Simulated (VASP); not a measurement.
# LiPb (R-3m) in VASP: further runs, part 2 of 2

VASP 6.6.1. Earlier steps stand in the parts before.

## (3) Single point, PBEsol (strain +0.030 along x and y, +0.030 along z, atoms carried along)

Input file INCAR:

```
SYSTEM = LiPb
PREC = Accurate
ENCUT = 520
EDIFF = 1E-7
ISMEAR = 0
SIGMA = 0.15
LREAL = .FALSE.
LASPH = .TRUE.
NELM = 60
ALGO = Fast
ISIF = 2
LWAVE = .FALSE.
LCHARG = .FALSE.
GGA = PS
NBANDS = 16
```

Input file KPOINTS:

```
Automatic mesh
0
G
  12 12 12
  0 0 0
```

Input file POSCAR:

```
LiPb
1.0
    2.5683052924      1.4828117519      2.1245501000
   -2.5683052924      1.4828117519      2.1245501000
    0.0000000000     -2.9656235039      2.1245501000
Li Pb
1 1
Direct
    0.5000000000      0.5000000000      0.5000000000
    0.0000000000      0.0000000000      0.0000000000
```

Potentials or basis: VASP PAW PBE potentials, release 64 (Li_sv, Pb_d).

The run is started by

```
> cat potpaw_PBE.64/Li_sv/POTCAR potpaw_PBE.64/Pb_d/POTCAR > POTCAR
> mpirun -np 1 vasp_std > vasp.out
```

OUTCAR:

```text
SYSTEM = LiPb
   PREC = Accurate
   ENCUT = 520
   EDIFF = 1E-7
   ISMEAR = 0
   LREAL = .FALSE.
   LASPH = .TRUE.
   NELM = 60
   ISIF = 2
   GGA = PS

 ion  position               nearest neighbor table
   1  0.500  0.500  0.500-   2 3.15   2 3.15   2 3.15   2 3.15   2 3.15   2 3.15   2 3.19   2 3.19

   2  0.000  0.000  0.000-   1 3.15   1 3.15   1 3.15   1 3.15   1 3.15   1 3.15   1 3.19   1 3.19

  LATTYP: Found a trigonal (rhomboedric) cell.
 ALAT       =     3.6481003130
 COS(alpha) =     0.0087350608

  Lattice vectors:

 A1 = (   2.5683052924,   1.4828117519,   2.1245501000)
 A2 = (  -2.5683052924,   1.4828117519,   2.1245501000)
 A3 = (   0.0000000000,  -2.9656235039,   2.1245501000)

Analysis of symmetry for initial positions (statically):
=====================================================================
 Subroutine PRICEL returns:
 Original cell was already a primitive cell.

 Routine SETGRP: Setting up the symmetry group for a
 trigonal (rhombohedral) supercell.

 Subroutine GETGRP returns: Found 12 space group operations
 (whereof 12 operations were pure point group operations)
 out of a pool of 12 trial point group operations.

[... 165 lines left out ...]

 val. band max:        4.6270166575   @ k =   0.1667  -0.0000   0.0000
 cond. band min:       4.6466393912   @ k =  -0.4167   0.3333   0.3333
 fundamental gap:      0.0196227337
 Fermi energy:         4.6317512288

 k-point     1 :       0.0000    0.0000    0.0000
  band No.  band energies     occupation
      1     -41.4386      2.00000
      2     -12.1030      2.00000
      3     -12.1030      2.00000
      4     -11.9219      2.00000
      5     -11.9219      2.00000
      6     -11.9205      2.00000
[... 433 lines left out ...]
      3     -11.9933      2.00000
      4     -11.9732      2.00000
      5     -11.9307      2.00000
      6     -11.9269      2.00000
[... 8 lines left out ...]
     15      14.9016      0.00000
     16      16.0643      0.00000

 [... further k-points ...]

------------------------ aborting loop because EDIFF is reached ----------------------------------------

  FORCE on cell =-STRESS in cart. coord.  units (eV):
  Direction    XX          YY          ZZ          XY          YZ          ZX
  --------------------------------------------------------------------------------------
  -------------------------------------------------------------------------------------
  Total       -0.9394988     -0.9394988     -1.0480453      0.0000000      0.0000000     -0.0000000
  in kB      -31.0067274    -31.0067274    -34.5891381      0.0000000      0.0000000     -0.0000000
  external PRESSURE =     -32.2008643 kB  Pullay stress =       0.0000000 kB

 VOLUME and BASIS-vectors are now :
 -----------------------------------------------------------------------------
  energy-cutoff  :      520.00
  volume of cell :       48.55
      direct lattice vectors                 reciprocal lattice vectors
     2.568305292  1.482811752  2.124550100     0.194680906  0.112399073  0.156895963
    -2.568305292  1.482811752  2.124550100    -0.194680906  0.112399073  0.156895963
     0.000000000 -2.965623504  2.124550100     0.000000000 -0.224798146  0.156895963

 POSITION                                       TOTAL-FORCE (eV/Angst)
 -----------------------------------------------------------------------------------
      0.00000     -0.00000      3.18683         0.000000      0.000000      0.000000
      0.00000      0.00000      0.00000        -0.000000     -0.000000     -0.000000
 -----------------------------------------------------------------------------------
    total drift:                               -0.000000     -0.000000      0.000000

  FREE ENERGIE OF THE ION-ELECTRON SYSTEM (eV)
  ---------------------------------------------------
  free  energy   TOTEN  =        -6.4939596400 eV

  energy  without entropy=       -6.4835544616  energy(sigma->0) =       -6.48875705
```

OSZICAR:

```text
N       E                     dE             d eps       ncg     rms          rms(c)
DAV:   1     0.132947618218E+03    0.13295E+03   -0.77081E+03  6056   0.111E+03
DAV:   2     0.277000407949E+01   -0.13018E+03   -0.12529E+03  6600   0.302E+02
DAV:   3    -0.629712263760E+01   -0.90671E+01   -0.89745E+01 11312   0.724E+01
[... 12 lines left out ...]
RMM:  16    -0.649395908172E+01   -0.11683E-06   -0.49962E-06 10372   0.157E-02    0.102E-02
RMM:  17    -0.649395921547E+01   -0.13374E-06   -0.25722E-06  9596   0.101E-02    0.101E-02
RMM:  18    -0.649395939426E+01   -0.17879E-06   -0.16401E-06  9001   0.737E-03    0.105E-02
RMM:  19    -0.649395956350E+01   -0.16924E-06   -0.94373E-07  8655   0.725E-03    0.110E-02
RMM:  20    -0.649395964000E+01   -0.76499E-07   -0.63726E-07  8139   0.411E-03
   1 F= -.64939596E+01 E0= -.64887571E+01  d E =-.104052E-01
```

stdout:

```text
POSCAR found type information on POSCAR LiPb
 POSCAR found :  2 types and       2 ions
 scaLAPACK will be used
 -----------------------------------------------------------------------------
|                                                                             |
|                                                                             |
|     You enforced a specific xc type in the INCAR file but a different       |
|     I HOPE YOU KNOW WHAT YOU ARE DOING!                                     |
|                                                                             |
 -----------------------------------------------------------------------------

 LDA part: xc-table for (Slater+PW92), standard interpolation
 POSCAR, INCAR and KPOINTS ok, starting setup
 FFT: planning ... GRIDC
 FFT: planning ... GRID_SOFT
 FFT: planning ... GRID
 WAVECAR not read
 entering main loop
WARNING in EDDRMM: call to ZHEGV failed, returncode =   8  4     13
WARNING in EDDRMM: call to ZHEGV failed, returncode =   6  3     16
WARNING in EDDRMM: call to ZHEGV failed, returncode =   6  3     12
WARNING in EDDRMM: call to ZHEGV failed, returncode =   8  4      9
 num prob RMM:  18    -0.649395939426E+01   -0.17879E-06   -0.16401E-06  9001   0.737E-03    0.105E-02
 num prob RMM:  19    -0.649395956350E+01   -0.16924E-06   -0.94373E-07  8655   0.725E-03    0.110E-02
 num prob WARNING in EDDRMM: call to ZHEGV failed, returncode =   6  3      3
 num prob WARNING in EDDRMM: call to ZHEGV failed, returncode =   8  4      9
 num prob RMM:  20    -0.649395964000E+01   -0.76499E-07   -0.63726E-07  8139   0.411E-03
```

Wall time 3 min (1 thread of AMD EPYC 7R43 (Zen 3), shared host); peak memory 0.22 GiB.

What came out:

| Quantity | Value |
| --- | --- |
| Free energy | -6.4940 eV |
| Band gap on the k mesh | none (metal or under the smearing width) |

Levels at points of the mesh, in eV from the Fermi level:
| k point | band 6 | band 7 | band 8 | band 9 | band 10 | band 11 | band 12 | band 13 |
| --- | --- | --- | --- | --- | --- | --- | --- | --- |
| (0.00, 0.00, 0.00) | -16.55 | -10.07 | 2.13 | 2.13 | 2.22 | 4.66 | 6.20 | 6.20 |
| (0.50, 0.00, 0.00) | -16.55 | -8.76 | -3.63 | 4.17 | 4.22 | 5.38 | 6.99 | 7.04 |
| (0.50, 0.50, 0.00) | -16.46 | -7.35 | -2.50 | -2.44 | 2.16 | 5.76 | 8.11 | 8.56 |
| (0.50, 0.50, 0.50) | -16.45 | -6.06 | -0.57 | -0.47 | -0.47 | 2.44 | 2.54 | 2.54 |

Caveat: the cutoff is under 1.25 times the usual one of these potentials, so pressure, stress and relaxed cells hold a basis-set (Pulay) error; the PAW data sets were made with another functional, which shifts forces and pressure a little.

## (4) Single point, PBEsol (strain -0.030 along x and y, -0.030 along z, atoms carried along)

Input file INCAR:

```
SYSTEM = LiPb
PREC     = Accurate       ! precision mode
ENCUT    = 520            ! plane-wave cutoff, eV
EDIFF    = 1E-6           ! SCF threshold, eV
ISMEAR   = 0              ! smearing method
SIGMA    = 0.15           ! smearing width, eV
LREAL    = .FALSE.        ! projectors in reciprocal space
LASPH    = .TRUE.         ! aspherical terms in the spheres
NELM     = 100            ! most SCF steps
ALGO     = Normal         ! electronic algorithm
ISIF     = 2              ! what is computed and relaxed
LWAVE    = .FALSE.        ! write WAVECAR
LCHARG   = .FALSE.        ! write CHGCAR
GGA      = PS             ! functional
NBANDS   = 16             ! bands
```

KPOINTS is that of step 3.

Input file POSCAR:

```
LiPb
1.0
    2.4186952754      1.3964343683      2.0007899000
   -2.4186952754      1.3964343683      2.0007899000
    0.0000000000     -2.7928687367      2.0007899000
Li Pb
1 1
Direct
    0.5000000000      0.5000000000      0.5000000000
    0.0000000000      0.0000000000      0.0000000000
```

The run is started by

```
> cat potpaw_PBE.64/Li_sv/POTCAR potpaw_PBE.64/Pb_d/POTCAR > POTCAR
> mpirun -np 1 vasp_std > vasp.out
```

Wall time 75 s (1 thread of AMD EPYC 7R43 (Zen 3), shared host); peak memory 0.2 GiB.

The run converged. Its results:

```yaml
Free_energy: -6.5232 eV
Band_gap_on_the_k_mesh: none (metal or under the smearing width)
```

Levels at points of the mesh, in eV from the Fermi level:
```csv
k point,band 6,band 7,band 8,band 9,band 10,band 11,band 12,band 13
"(0.00, 0.00, 0.00)",-16.65,-11.04,2.29,2.29,2.38,6.24,6.65,6.65
"(0.50, 0.00, 0.00)",-16.65,-9.32,-4.38,4.91,4.96,6.45,7.54,7.60
"(0.50, 0.50, 0.00)",-16.50,-7.35,-3.16,-3.09,2.35,7.07,8.59,9.24
"(0.50, 0.50, 0.50)",-16.49,-5.51,-0.83,-0.71,-0.71,2.40,2.51,2.51
```

Caveat: the cutoff is under 1.25 times the usual one of these potentials, so pressure, stress and relaxed cells hold a basis-set (Pulay) error; the PAW data sets were made with another functional, which shifts forces and pressure a little.

## (5) Single point, PBEsol (strain -0.030 along x and y, -0.015 along z, atoms carried along)

Input file INCAR:

```
ALGO     = Fast           # electronic algorithm
EDIFF    = 1E-6           # SCF threshold, eV
ENCUT    = 520            # plane-wave cutoff, eV
GGA      = PS             # functional
ISIF     = 2              # what is computed and relaxed
ISMEAR   = 0              # smearing method
LASPH    = True           # aspherical terms in the spheres
LCHARG   = True           # write CHGCAR
LELF     = True           # ELF
LREAL    = False          # projectors in reciprocal space
LVHAR    = True         
LWAVE    = False          # write WAVECAR
NBANDS   = 16             # bands
NELM     = 80             # most SCF steps
PREC     = Accurate       # precision mode
SIGMA    = 0.15           # smearing width, eV
```

Input file KPOINTS:

```
k-points
0
Gamma
  12 12 12
```

Input file POSCAR:

```
LiPb
1.0
    2.4186952754      1.3964343683      2.0317299500
   -2.4186952754      1.3964343683      2.0317299500
    0.0000000000     -2.7928687367      2.0317299500
Li Pb
1 1
Direct
    0.5000000000      0.5000000000      0.5000000000
    0.0000000000      0.0000000000      0.0000000000
```

The run is started by

```
> cat potpaw_PBE.64/Li_sv/POTCAR potpaw_PBE.64/Pb_d/POTCAR > POTCAR
> mpirun -np 1 vasp_std > vasp.out
```

Run time: 2.4 min. Hardware: 1 thread of AMD EPYC 7R43 (Zen 3), shared host; peak memory 0.2 GiB.

It converged, with:

```
Free energy            : -6.5309 eV
Band gap on the k mesh : none (metal or under the smearing width)
```

Levels at points of the mesh, in eV from the Fermi level:
| k point | band 7 | band 8 | band 9 | band 10 | band 11 | band 12 |
| --- | --- | --- | --- | --- | --- | --- |
| (0.00, 0.00, 0.00) | -10.95 | 2.24 | 2.24 | 2.45 | 6.10 | 6.62 |
| (0.50, 0.00, 0.00) | -9.26 | -4.31 | 4.81 | 4.92 | 6.33 | 7.46 |
| (0.50, 0.50, 0.00) | -7.34 | -3.14 | -2.99 | 2.34 | 6.90 | 8.52 |
| (0.50, 0.50, 0.50) | -5.57 | -0.89 | -0.64 | -0.64 | 2.33 | 2.56 |

Caveat: the cutoff is under 1.25 times the usual one of these potentials, so pressure, stress and relaxed cells hold a basis-set (Pulay) error; the PAW data sets were made with another functional, which shifts forces and pressure a little. Spin-orbit coupling is left out, which matters for the levels of Pb.

## (6) Single point, PBEsol (strain -0.030 along x and y, +0.000 along z, atoms carried along)

Input file INCAR:

```
PREC = Accurate ; ENCUT = 520
EDIFF = 1E-7 ; ISMEAR = 0
SIGMA = 0.15 ; LREAL = F
LASPH = T ; NELM = 80
ALGO = Normal ; ISIF = 2
LWAVE = F ; LCHARG = F
GGA = PS ; NBANDS = 16
```

Input file KPOINTS:

```
Automatic mesh
0
Gamma
  12 12 12
```

Input file POSCAR:

```
LiPb
1.0
    2.4186952754      1.3964343683      2.0626700000
   -2.4186952754      1.3964343683      2.0626700000
    0.0000000000     -2.7928687367      2.0626700000
Li Pb
1 1
Direct
    0.5000000000      0.5000000000      0.5000000000
    0.0000000000      0.0000000000      0.0000000000
```

Potentials or basis: VASP PAW PBE potentials, release 64 (Li_sv, Pb_d).

The run is started by

```
> cat potpaw_PBE.64/Li_sv/POTCAR potpaw_PBE.64/Pb_d/POTCAR > POTCAR
> mpirun -np 1 vasp_std > vasp.out
```

OUTCAR:

```text
PREC = Accurate
   ENCUT = 520
   EDIFF = 1E-7
   ISMEAR = 0
   LREAL = F
   LASPH = T
   NELM = 80
   ISIF = 2
   GGA = PS

 ion  position               nearest neighbor table
   1  0.500  0.500  0.500-   2 2.98   2 2.98   2 2.98   2 2.98   2 2.98   2 2.98   2 3.09   2 3.09

   2  0.000  0.000  0.000-   1 2.98   1 2.98   1 2.98   1 2.98   1 2.98   1 2.98   1 3.09   1 3.09

  LATTYP: Found a trigonal (rhomboedric) cell.
 ALAT       =     3.4719912599
 COS(alpha) =     0.0294116779

[... 646 lines left out ...]

------------------------ aborting loop because EDIFF is reached ----------------------------------------

  FORCE on cell =-STRESS in cart. coord.  units (eV):
  Direction    XX          YY          ZZ          XY          YZ          ZX
  --------------------------------------------------------------------------------------
  -------------------------------------------------------------------------------------
  Total        0.5223120      0.5223120      0.1059594      0.0000000     -0.0000000      0.0000000
  in kB       20.0197148     20.0197148      4.0613216      0.0000000     -0.0000000      0.0000000
  external PRESSURE =      14.7002504 kB  Pullay stress =       0.0000000 kB

 VOLUME and BASIS-vectors are now :
 -----------------------------------------------------------------------------
  energy-cutoff  :      520.00
  volume of cell :       41.80
      direct lattice vectors                 reciprocal lattice vectors
     2.418695275  1.396434368  2.062670000     0.206723023  0.119351593  0.161602842
    -2.418695275  1.396434368  2.062670000    -0.206723023  0.119351593  0.161602842
     0.000000000 -2.792868737  2.062670000     0.000000000 -0.238703186  0.161602842

 POSITION                                       TOTAL-FORCE (eV/Angst)
 -----------------------------------------------------------------------------------
      0.00000     -0.00000      3.09400        -0.000000      0.000000      0.000000
      0.00000      0.00000      0.00000         0.000000     -0.000000      0.000000
 -----------------------------------------------------------------------------------
    total drift:                               -0.000000     -0.000000      0.000000

  FREE ENERGIE OF THE ION-ELECTRON SYSTEM (eV)
  ---------------------------------------------------
  free  energy   TOTEN  =        -6.5347864694 eV

  energy  without entropy=       -6.5249545242  energy(sigma->0) =       -6.52987050
```

It took 79 s on 1 thread of AMD EPYC 7R43 (Zen 3), shared host; peak memory 0.21 GiB.

Results:

- Free energy: -6.5348 eV
- Band gap on the k mesh: none (metal or under the smearing width)

Caveat: the cutoff is under 1.25 times the usual one of these potentials, so pressure, stress and relaxed cells hold a basis-set (Pulay) error; the PAW data sets were made with another functional, which shifts forces and pressure a little.

## (7) Summary

| cell | gap on the mesh (eV) |
| --- | --- |
| strain +0.030 along x and y, +0.015 along z, atoms carried along | none |
| strain +0.030 along x and y, +0.030 along z, atoms carried along | none |
| strain -0.030 along x and y, -0.030 along z, atoms carried along | none |
| strain -0.030 along x and y, -0.015 along z, atoms carried along | none |
| strain -0.030 along x and y, +0.000 along z, atoms carried along | none |

Alike in all rows: task single point; level PBEsol; potentials or basis VASP PAW PBE potentials, release 64 (Li_sv, Pb_d); no spin polarisation; k mesh 12 × 12 × 12; cutoff (eV) 520; smearing gaussian 0.15 eV.

Caveats: the cutoff is under 1.25 times the usual one of these potentials, so pressure, stress and relaxed cells hold a basis-set (Pulay) error; the PAW data sets were made with another functional, which shifts forces and pressure a little.

Total energies depend on the potentials used, so only differences within one code and one set of settings carry meaning.
